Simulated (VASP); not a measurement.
# GaIr (Cmmm) in VASP: further runs

GaIr is run at these levels: r2SCAN; tasks: single point.

All numbers are computed with VASP 6.6.1; they aren't measurements. Logs are shortened: lines on timing, memory, paths and dates and some standing lists are left out, and cuts for length are marked.

### Step 1. The cell of the first run

The structure is orthorhombic, space group Cmmm (No. 65). Conventional cell: a = 4.089 Å, b = 4.408 Å, c = 3.004 Å, α = 90.00°, β = 90.00°, γ = 90.00°. Ga (site symmetry mmm) has 8 Ir at 2.54 to 2.67 Å and 6 Ga at 3.00 to 3.01 Å within 3.3 Å. Within 3.3 Å of Ir (site symmetry mmm) lie 8 Ga at 2.54 to 2.67 Å and 6 Ir at 3.00 to 3.01 Å.

### Step 2. Single point, r2SCAN (strain +0.0750 x Voigt [0, 0, 0, 0, 1, 0])

File POSCAR:

```
GaIr
1.0
    3.0040000000      0.0000000000      0.1126500000
    0.0000000000      3.0040000000      0.0000000000
    0.1126500000      0.0000000000      3.0040000000
Ga Ir
1 1
Direct
    0.0000000000      0.0000000000      0.0000000000
    0.5000000000      0.5000000000      0.5000000000
```

File INCAR.step1:

```
  ALGO = Normal
  EDIFF = 1E-4
  ENCUT = 520
  GGA = PE
  ISMEAR = 0
  LASPH = True
  LCHARG = False
  LREAL = False
  LWAVE = True
  NBANDS = 18
  NELM = 100
  PREC = Accurate
  SIGMA = 0.15
```

File INCAR.step2:

```
  ALGO = Normal
  EDIFF = 1E-6
  ENCUT = 520
  ISIF = 2
  ISMEAR = 0
  ISTART = 1
  LASPH = True
  LCHARG = False
  LMIXTAU = True
  LREAL = False
  LWAVE = False
  METAGGA = R2SCAN
  NBANDS = 18
  NELM = 100
  PREC = Accurate
  SIGMA = 0.15
```

File KPOINTS:

```
k-points
0
Gamma
  16 16 16
```

Potentials or basis: VASP PAW PBE potentials, release 64 (Ga_d, Ir).

On the command line:

```console
> cat potpaw_PBE.64/Ga_d/POTCAR potpaw_PBE.64/Ir/POTCAR > POTCAR
> cp INCAR.step1 INCAR
> mpirun -np 1 vasp_std > vasp.out
> cp INCAR.step2 INCAR
> mpirun -np 1 vasp_std > vasp.out
```

OUTCAR:

```text
EDIFF = 1E-6
   ENCUT = 520
   ISIF = 2
   ISMEAR = 0
   ISTART = 1
   LASPH = True
   LREAL = False
   METAGGA = R2SCAN
   NELM = 100
   PREC = Accurate

 ion  position               nearest neighbor table
   1  0.000  0.000  0.000-   2 2.54   2 2.54   2 2.54   2 2.54   2 2.67   2 2.67   2 2.67   2 2.67

   2  0.500  0.500  0.500-   1 2.54   1 2.54   1 2.54   1 2.54   1 2.67   1 2.67   1 2.67   1 2.67

  LATTYP: Found a base centered orthorhombic cell.
 ALAT       =     4.0889863836
 B/A-ratio  =     1.0779220779
 C/A-ratio  =     0.7346563960

  Lattice vectors:

 A1 = (  -3.0040000000,   0.0000000000,  -0.1126500000)
 A2 = (   0.1126500000,   0.0000000000,   3.0040000000)
 A3 = (   0.0000000000,   3.0040000000,   0.0000000000)

Analysis of symmetry for initial positions (statically):
=====================================================================
 Subroutine PRICEL returns:
 Original cell was already a primitive cell.

 Routine SETGRP: Setting up the symmetry group for a
 base centered orthorhombic supercell.

 Subroutine GETGRP returns: Found  8 space group operations
 (whereof  8 operations were pure point group operations)
 out of a pool of  8 trial point group operations.

The static configuration has the point symmetry D_2h.

Analysis of symmetry for dynamics (positions and initial velocities):
=====================================================================
 Subroutine PRICEL returns:
 Original cell was already a primitive cell.

 Routine SETGRP: Setting up the symmetry group for a
 base centered orthorhombic supercell.

 Subroutine GETGRP returns: Found  8 space group operations
 (whereof  8 operations were pure point group operations)
 out of a pool of  8 trial point group operations.

The dynamic configuration has the point symmetry D_2h.

 Subroutine INISYM returns: Found  8 space group operations
 (whereof  8 operations are pure point group operations),
 and found     1 'primitive' translations

----------------------------------------------------------------------------------------

                                     Primitive cell

  volume of cell :      27.0700

  direct lattice vectors                    reciprocal lattice vectors
     3.004000000  0.000000000  0.112650000     0.333358266  0.000000000 -0.012500935
     0.000000000  3.004000000  0.000000000     0.000000000  0.332889481  0.000000000
     0.112650000  0.000000000  3.004000000    -0.012500935  0.000000000  0.333358266

  length of vectors
     3.006111445  3.004000000  3.006111445     0.333592576  0.332889481  0.333592576

  position of ions in fractional coordinates (direct lattice)
     0.000000000  0.000000000  0.000000000
     0.500000000  0.500000000  0.500000000

  ion indices of the primitive-cell ions
   primitive index   ion index
                 1           1
                 2           2

----------------------------------------------------------------------------------------

 KPOINTS: k-points

Automatic generation of k-mesh.
 Grid dimensions read from file:
 generate k-points for:   16   16   16

 Generating k-lattice:

  Cartesian coordinates                     Fractional coordinates (reciprocal lattice)
     0.020834892  0.000000000 -0.000781308     0.062500000  0.000000000  0.000000000
     0.000000000  0.020805593  0.000000000     0.000000000  0.062500000  0.000000000
    -0.000781308  0.000000000  0.020834892     0.000000000  0.000000000  0.062500000

  Length of vectors
     0.020849536  0.020805593  0.020849536

  Shift w.r.t. Gamma in fractional coordinates (k-lattice)
     0.000000000  0.000000000  0.000000000

 Subroutine IBZKPT returns following result:
 ===========================================

 Found    657 irreducible k-points:

 Following reciprocal coordinates:
            Coordinates               Weight
  0.000000  0.000000  0.000000      1.000000
  0.062500  0.000000 -0.000000      4.000000
  0.125000  0.000000 -0.000000      4.000000
  0.187500  0.000000 -0.000000      4.000000
  0.250000  0.000000 -0.000000      4.000000
  0.312500  0.000000  0.000000      4.000000
[... 16 lines left out ...]
  0.250000  0.125000 -0.000000      8.000000
  0.312500  0.125000  0.000000      8.000000
 [... further k-points ...]
   k-points           NKPTS =    657   k-points in BZ     NKDIM =    657   number of bands    NBANDS=     18
   number of dos      NEDOS =    301   number of ions     NIONS =      2
   total plane-waves  NPLWV =  13824
   dimension x,y,z NGX =    24 NGY =   24 NGZ =   24
   dimension x,y,z NGXF=    48 NGYF=   48 NGZF=   48
   ions per type =               1   1
   NGX,Y,Z   is equivalent  to a cutoff of  13.27, 13.28, 13.27 a.u.
   NGXF,Y,Z  is equivalent  to a cutoff of  26.55, 26.56, 26.55 a.u.
 SYSTEM =  unknown system
   PREC   = accura    normal or accurate (medium, high low for compatibility)
   ISTART =      1    job   : 0-new  1-cont  2-samecut
   ICHARG =      0    charge: 1-file 2-atom 10-const
   ISPIN  =      1    spin polarized calculation?
   LNONCOLLINEAR =      F non collinear calculations
   LSORBIT =      F    spin-orbit coupling
   LASPH  =      T    aspherical Exc in radial PAW
   ENCUT  =  520.0 eV  38.22 Ry    6.18 a.u.   5.59  5.59  5.59*2*pi/ulx,y,z
   NELM   =    100;   NELMIN=  2; NELMDL=  0     # of ELM steps
   EDIFF  = 0.1E-05   stopping-criterion for ELM
   LREAL  =      F    real-space projection
   EDIFFG = 0.1E-04   stopping-criterion for IOM
   NSW    =      0    number of steps for IOM
   IBRION =     -1    ionic relax: 0-MD 1-quasi-New 2-CG
   NFREE  =      0    steps in history (QN), initial steepest desc. (CG)
   ISIF   =      2    stress and relaxation
   ISYM   =      2    0-nonsym 1-usesym 2-fastsym
   POTIM  = 0.5000    time-step for ionic-motion
   TEBEG  =    0.0;   TEEND  =   0.0 temperature during run
   PSTRESS=    0.0 pullay stress
   NELECT =      22.0000    total number of electrons
   NUPDOWN=      -1.0000    fix difference up-down
   EMIN   =  10.00;   EMAX   =-10.00  energy-range for DOS
   EFERMI =   0.00;   METHOD = LEGACY
   ISMEAR =     0;   SIGMA  =   0.15  broadening in eV -4-tet -1-fermi 0-gaus
   EFERMI_NEDOS =   21; number of points for ismear=-14 and -15
   IALGO  =     38    algorithm
   IMIX   =      4    mixing-type and parameters
     AMIX     =   0.40;   BMIX     =  1.00
     AMIX_MAG =   1.60;   BMIX_MAG =  1.00
  volume/ion in A,a.u.               =      13.54        91.34
  Fermi-wavevector in a.u.,A,eV,Ry     =   1.527752  2.887033 31.756352  2.334026
  Thomas-Fermi vector in A             =   2.635605
   LORBIT       =      0    0 simple, 1 ext, 2 COOP (PROOUT), +10 PAW based schemes
   METAGGA = R2SCAN    functional components
   LHFCALC =     F    Hartree Fock is set to
   AEXX    =    0.0000 exact exchange contribution
   IVDW    =     0    specifies the selected vdW correction
   LEPSILON=     F    determine dielectric tensor
   LRPA    =     F    only Hartree local field effects (RPA)
 non-spin polarized calculation
 Gauss-broadening in eV      SIGMA  =   0.15
  energy-cutoff  :      520.00
  volume of cell :       27.07
 maximum number of plane-waves:       752
   NGX = 11   NGY = 11   NGZ = 11

 number of electron      22.0000004 magnetization

 Free energy of the ion-electron system (eV)
  ---------------------------------------------------
  ext. energy  EPLUGINS =         0.00000000
  ---------------------------------------------------
  free energy    TOTEN  =       -64.65561805 eV

  energy without entropy =      -64.65003045  energy(sigma->0) =      -64.65282425

 E-fermi :  10.1500     XC(G=0): -14.9627

 val. band max:       10.1472401818   @ k =   0.5000   0.2500   0.3750
 cond. band min:      10.1514742446   @ k =   0.3750   0.5000  -0.0000
 fundamental gap:      0.0042340627
 Fermi energy:        10.1500362835

 k-point     1 :       0.0000    0.0000    0.0000
  band No.  band energies     occupation
      1      -6.1680      2.00000
      2      -6.1599      2.00000
      3      -5.9220      2.00000
      4      -5.8942      2.00000
      5      -5.8660      2.00000
      6      -3.5643      2.00000
[... 10 lines left out ...]
     17      23.2774      0.00000
     18      28.1091      0.00000

 k-point     2 :       0.0625    0.0000   -0.0000
  band No.  band energies     occupation
      1      -6.1640      2.00000
      2      -6.1511      2.00000
      3      -5.9213      2.00000
      4      -5.8959      2.00000
      5      -5.8670      2.00000
      6      -3.4809      2.00000
[... 10 lines left out ...]
     17      23.5544      0.00000
     18      28.2096      0.00000

 k-point     3 :       0.1250    0.0000   -0.0000
  band No.  band energies     occupation
      1      -6.1550      2.00000
      2      -6.1238      2.00000
      3      -5.9202      2.00000
      4      -5.9007      2.00000
      5      -5.8693      2.00000
      6      -3.2323      2.00000
[... 10 lines left out ...]
     17      24.5734      0.00000
     18      28.3208      0.00000

 k-point     4 :       0.1875    0.0000   -0.0000
  band No.  band energies     occupation
      1      -6.1423      2.00000
      2      -6.0826      2.00000
      3      -5.9204      2.00000
      4      -5.9079      2.00000
      5      -5.8708      2.00000
      6      -2.8244      2.00000
[... 375 lines left out ...]
      4      -5.9081      2.00000
      5      -5.8795      2.00000
      6      -2.4993      2.00000
[... 10 lines left out ...]
     17      25.9094      0.00000
     18      26.9976      0.00000

 k-point    23 :       0.2500    0.1250   -0.0000
  band No.  band energies     occupation
      1      -6.1038      2.00000
      2      -6.0152      2.00000
      3      -5.9521      2.00000
      4      -5.9204      2.00000
      5      -5.8794      2.00000
      6      -1.9504      2.00000
[... 10 lines left out ...]
     17      25.3194      0.00000
     18      27.3912      0.00000

 k-point    24 :       0.3125    0.1250    0.0000
  band No.  band energies     occupation
      1      -6.0914      2.00000
      2      -5.9687      2.00000
      3      -5.9629      2.00000
      4      -5.9311      2.00000
      5      -5.8790      2.00000
      6      -1.2707      2.00000
[... 10 lines left out ...]
     17      24.0059      0.00000
     18      26.3284      0.00000

 [... further k-points ...]

------------------------ aborting loop because EDIFF is reached ----------------------------------------

  FORCE on cell =-STRESS in cart. coord.  units (eV):
  Direction    XX          YY          ZZ          XY          YZ          ZX
  --------------------------------------------------------------------------------------
  -------------------------------------------------------------------------------------
  Total        1.4200876      1.3956059      1.4200876      0.0000000      0.0000000     -1.1133731
  in kB       84.0498766     82.6008952     84.0498766      0.0000000      0.0000000    -65.8965509
  external PRESSURE =      83.5668828 kB  Pullay stress =       0.0000000 kB

 VOLUME and BASIS-vectors are now :
 -----------------------------------------------------------------------------
  energy-cutoff  :      520.00
  volume of cell :       27.07
      direct lattice vectors                 reciprocal lattice vectors
     3.004000000  0.000000000  0.112650000     0.333358266  0.000000000 -0.012500935
     0.000000000  3.004000000  0.000000000     0.000000000  0.332889481  0.000000000
     0.112650000  0.000000000  3.004000000    -0.012500935  0.000000000  0.333358266

 POSITION                                       TOTAL-FORCE (eV/Angst)
 -----------------------------------------------------------------------------------
      0.00000      0.00000      0.00000        -0.000000      0.000000      0.000000
      1.55832      1.50200      1.55832         0.000000      0.000000      0.000000
 -----------------------------------------------------------------------------------
    total drift:                               -0.000000      0.000000     -0.000000

  FREE ENERGIE OF THE ION-ELECTRON SYSTEM (eV)
  ---------------------------------------------------
  free  energy   TOTEN  =       -64.6556180526 eV

  energy  without entropy=      -64.6500304509  energy(sigma->0) =      -64.65282425
```

Wall time 6.5 min (1 thread of Intel Xeon Platinum 8488C (Sapphire Rapids), shared host); peak memory 0.43 GiB.

Results:

* Free energy: -64.6556 eV
* Pressure: 8.4 GPa
* Band gap on the k mesh: zero (bands 11 and 12 overlap by 0.94 eV)

Caveat: the cell differs from its parent crystal (strain +0.0750 x Voigt [0, 0, 0, 0, 1, 0]); the cell stands under pressure; the PAW data sets were made with another functional, which shifts forces and pressure a little; spin-orbit coupling is left out, which moves the levels of the heavy elements.

[end of part 1 of 3]
